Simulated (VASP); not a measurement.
# ScGa3 (Pm-3m) in VASP: notebook, part 2 of 2

VASP 6.6.1.

## (4) Equation of state, rev-vdW-DF2

run.py

```python
from ase import Atoms
from ase.calculators.vasp import Vasp
from ase.eos import EquationOfState
from ase.io import Trajectory
from ase.units import GPa

atoms = Atoms(
    ['Ga', 'Ga', 'Ga', 'Sc'],
    cell=[[4.095, 0.0, 0.0], [0.0, 4.095, 0.0], [0.0, 0.0, 4.095]],
    scaled_positions=[[0.5, 0.5, 0.0], [0.5, 0.0, 0.5], [0.0, 0.5, 0.5], [0.0, 0.0, 0.0]],
    pbc=True,
)
calc = Vasp(
    directory='calc',
    xc='rev-vdw-df2',
    pp='PBE',
    setups='recommended',
    prec='Accurate',
    encut=520,
    ediff=1e-07,
    ismear=1,
    sigma=0.2,
    lreal=False,
    lasph=True,
    nelm=60,
    algo='Normal',
    isif=2,
    lwave=False,
    lcharg=False,
    kpts=[7, 7, 7],
    gamma=True,
)
atoms.calc = calc
cell = atoms.cell.copy()
volumes, energies = [], []
traj = Trajectory('eos.traj', 'w')
for x in [0.94, 0.96, 0.98, 1.0, 1.02, 1.04, 1.06]:
    atoms.set_cell(cell * x ** (1 / 3), scale_atoms=True)
    volumes.append(atoms.get_volume())
    energies.append(atoms.get_potential_energy())
    traj.write(atoms)
    print(f'{x:5.2f} {volumes[-1]:12.5f} {energies[-1]:14.6f}')

v0, e0, B = EquationOfState(volumes, energies, eos='sj').fit()
print(f'V0 = {v0:.4f} A^3, E0 = {e0:.6f} eV, B = {B / GPa:.2f} GPa')
```

Potentials or basis: VASP PAW PBE potentials, release 64 (Ga_d, Sc_sv).

Run with:

```console
> python run.py
```

The log of the run:

```text
<dir> UserWarning: vdW has been enabled, however no location for the vdw_kernel.bindat file has been specified. Set ASE_VASP_VDW environment variable to copy the vdW kernel.
  warnings.warn(
 0.94     64.54901      -5.573752
 0.96     65.92239      -5.605625
 0.98     67.29577      -5.623175
 1.00     68.66916      -5.628163
 1.02     70.04254      -5.621769
 1.04     71.41592      -5.605196
 1.06     72.78931      -5.579132
V0 = 68.5602 A^3, E0 = -5.628243 eV, B = 66.95 GPa
```

OUTCAR:

```text
ENCUT = 520.000000
   EDIFF = 1.00e-07
   GGA = MK
   PREC = Accurate
   ISIF = 2
   ISMEAR = 1
   NELM = 60
   LASPH = .TRUE.
   LREAL = .FALSE.

 ion  position               nearest neighbor table
   1  0.500  0.500  0.000-   4 2.95   4 2.95   4 2.95   4 2.95
   2  0.500  0.000  0.500-   4 2.95   4 2.95   4 2.95   4 2.95
   3  0.000  0.500  0.500-   4 2.95   4 2.95   4 2.95   4 2.95
   4  0.000  0.000  0.000-   1 2.95   2 2.95   3 2.95   2 2.95   3 2.95   1 2.95   3 2.95   3 2.95
                             1 2.95   2 2.95   2 2.95   1 2.95

  LATTYP: Found a simple cubic cell.
 ALAT       =     4.1753145078

  Lattice vectors:

 A1 = (   4.1753145078,   0.0000000000,   0.0000000000)
 A2 = (   0.0000000000,   4.1753145078,   0.0000000000)
 A3 = (   0.0000000000,   0.0000000000,   4.1753145078)

Analysis of symmetry for initial positions (statically):
=====================================================================
 Subroutine PRICEL returns:
 Original cell was already a primitive cell.

 Routine SETGRP: Setting up the symmetry group for a
 simple cubic supercell.

 Subroutine GETGRP returns: Found 48 space group operations
 (whereof 48 operations were pure point group operations)
 out of a pool of 48 trial point group operations.

The static configuration has the point symmetry O_h .

Analysis of symmetry for dynamics (positions and initial velocities):
=====================================================================
 Subroutine PRICEL returns:
 Original cell was already a primitive cell.

 Routine SETGRP: Setting up the symmetry group for a
 simple cubic supercell.

 Subroutine GETGRP returns: Found 48 space group operations
 (whereof 48 operations were pure point group operations)
 out of a pool of 48 trial point group operations.

The dynamic configuration has the point symmetry O_h .

 Subroutine INISYM returns: Found 48 space group operations
 (whereof 48 operations are pure point group operations),
 and found     1 'primitive' translations

----------------------------------------------------------------------------------------

                                     Primitive cell

  volume of cell :      72.7893

[... 85 lines left out ...]
   ENCUT  =  520.0 eV  38.22 Ry    6.18 a.u.   7.76  7.76  7.76*2*pi/ulx,y,z
   NELM   =     60;   NELMIN=  2; NELMDL=  0     # of ELM steps
   EDIFF  = 0.1E-06   stopping-criterion for ELM
   LREAL  =      F    real-space projection
   EDIFFG = 0.1E-05   stopping-criterion for IOM
   NSW    =      0    number of steps for IOM
   IBRION =     -1    ionic relax: 0-MD 1-quasi-New 2-CG
   NFREE  =      0    steps in history (QN), initial steepest desc. (CG)
   ISIF   =      2    stress and relaxation
   ISYM   =      2    0-nonsym 1-usesym 2-fastsym
   POTIM  = 0.5000    time-step for ionic-motion
   TEBEG  =    0.0;   TEEND  =   0.0 temperature during run
   PSTRESS=    0.0 pullay stress
   NELECT =      50.0000    total number of electrons
   NUPDOWN=      -1.0000    fix difference up-down
   EMIN   =  10.00;   EMAX   =-10.00  energy-range for DOS
   EFERMI =   0.00;   METHOD = LEGACY
   ISMEAR =     1;   SIGMA  =   0.20  broadening in eV -4-tet -1-fermi 0-gaus
   EFERMI_NEDOS =   21; number of points for ismear=-14 and -15
   IALGO  =     38    algorithm
   IMIX   =      4    mixing-type and parameters
     AMIX     =   0.40;   BMIX     =  1.00
     AMIX_MAG =   1.60;   BMIX_MAG =  1.00
  volume/ion in A,a.u.               =      18.20       122.80
  Fermi-wavevector in a.u.,A,eV,Ry     =   1.444471  2.729655 28.388527  2.086498
  Thomas-Fermi vector in A             =   2.562763
   LORBIT       =      0    0 simple, 1 ext, 2 COOP (PROOUT), +10 PAW based schemes
   GGA     = MK    functional components
   LHFCALC =     F    Hartree Fock is set to
   AEXX    =    0.0000 exact exchange contribution
   IVDW_NL    =     1    kernel type
   BPARAM     = 6.3000
   IVDW    =     0    specifies the selected vdW correction
   LEPSILON=     F    determine dielectric tensor
   LRPA    =     F    only Hartree local field effects (RPA)
 non-spin polarized calculation
 Methfessel and Paxton  Order N= 1 SIGMA  =   0.20
  energy-cutoff  :      520.00
  volume of cell :       72.79
 maximum number of plane-waves:      1973
 NGX is ok and might be reduce to    32
   NGX = 15   NGY = 15   NGZ = 15

 number of electron      49.9999961 magnetization

 Free energy of the ion-electron system (eV)
  ---------------------------------------------------
  ext. energy  EPLUGINS =         0.00000000
  ---------------------------------------------------
  free energy    TOTEN  =        -5.58202810 eV

  energy without entropy =       -5.57333910  energy(sigma->0) =       -5.57913177

 E-fermi :   5.7104     XC(G=0): -11.2694

 val. band max:        5.7013900899   @ k =   0.1429   0.1429   0.0000
 cond. band min:       5.7802673950   @ k =   0.4286   0.2857   0.0000
 fundamental gap:      0.0788773050
 Fermi energy:         5.7103681629

 k-point     1 :       0.0000    0.0000    0.0000
  band No.  band energies     occupation
      1     -43.6447      2.00000
      2     -22.4069      2.00000
      3     -22.4069      2.00000
      4     -22.4069      2.00000
      5      -9.2837      2.00000
      6      -9.2653      2.00000
[... 649 lines left out ...]
     29       8.2737     -0.00000
     30       9.0141     -0.00000

------------------------ aborting loop because EDIFF is reached ----------------------------------------

  FORCE on cell =-STRESS in cart. coord.  units (eV):
  Direction    XX          YY          ZZ          XY          YZ          ZX
  --------------------------------------------------------------------------------------
  -------------------------------------------------------------------------------------
  Total       -1.6840890     -1.6840890     -1.6840890     -0.0000000     -0.0000000      0.0000000
  in kB      -37.0687584    -37.0687584    -37.0687584     -0.0000000     -0.0000000      0.0000000
  external PRESSURE =     -37.0687584 kB  Pullay stress =       0.0000000 kB

 VOLUME and BASIS-vectors are now :
 -----------------------------------------------------------------------------
  energy-cutoff  :      520.00
  volume of cell :       72.79
      direct lattice vectors                 reciprocal lattice vectors
     4.175314508  0.000000000  0.000000000     0.239502916  0.000000000  0.000000000
     0.000000000  4.175314508  0.000000000     0.000000000  0.239502916  0.000000000
     0.000000000  0.000000000  4.175314508     0.000000000  0.000000000  0.239502916

 POSITION                                       TOTAL-FORCE (eV/Angst)
 -----------------------------------------------------------------------------------
      2.08766      2.08766      0.00000         0.000000      0.000000      0.000000
      2.08766      0.00000      2.08766         0.000000      0.000000      0.000000
      0.00000      2.08766      2.08766         0.000000      0.000000      0.000000
      0.00000      0.00000      0.00000         0.000000      0.000000      0.000000
 -----------------------------------------------------------------------------------
    total drift:                                0.000000     -0.000000     -0.000000

  FREE ENERGIE OF THE ION-ELECTRON SYSTEM (eV)
  ---------------------------------------------------
  free  energy   TOTEN  =        -5.5820280988 eV

  energy  without entropy=       -5.5733391028  energy(sigma->0) =       -5.57913177

Total vdW correction in eV:      8.8400866
```

INCAR:

```text
AGGAC = 0.000000
ENCUT = 520.000000
PARAM1 = 0.123400
PARAM2 = 0.711357
SIGMA = 0.200000
ZAB_VDW = -1.886700
EDIFF = 1.00e-07
ALGO = Normal
GGA = MK
PREC = Accurate
ISIF = 2
ISMEAR = 1
NELM = 60
LASPH = .TRUE.
LCHARG = .FALSE.
LUSE_VDW = .TRUE.
LWAVE = .FALSE.
LREAL = .FALSE.
```

Run time: 11 min. Hardware: 1 thread of Intel Xeon Platinum 8488C (Sapphire Rapids), shared host; peak memory 0.4 GiB.

Results:

* Equilibrium volume: 17.14 Å³/atom
* Bulk modulus: 67 GPa
* Pressure derivative of the bulk modulus: 4.2 (rough: it moves with the points fitted)

Energy against volume, from the lowest point:
| volume (Å³/atom) | energy (meV/atom) |
| --- | --- |
| 16.137 | 13.60 |
| 16.481 | 5.63 |
| 16.824 | 1.25 |
| 17.167 | 0.00 |
| 17.511 | 1.60 |
| 17.854 | 5.74 |
| 18.197 | 12.26 |

Caveat: the PAW data sets were made with another functional, which shifts forces and pressure a little.
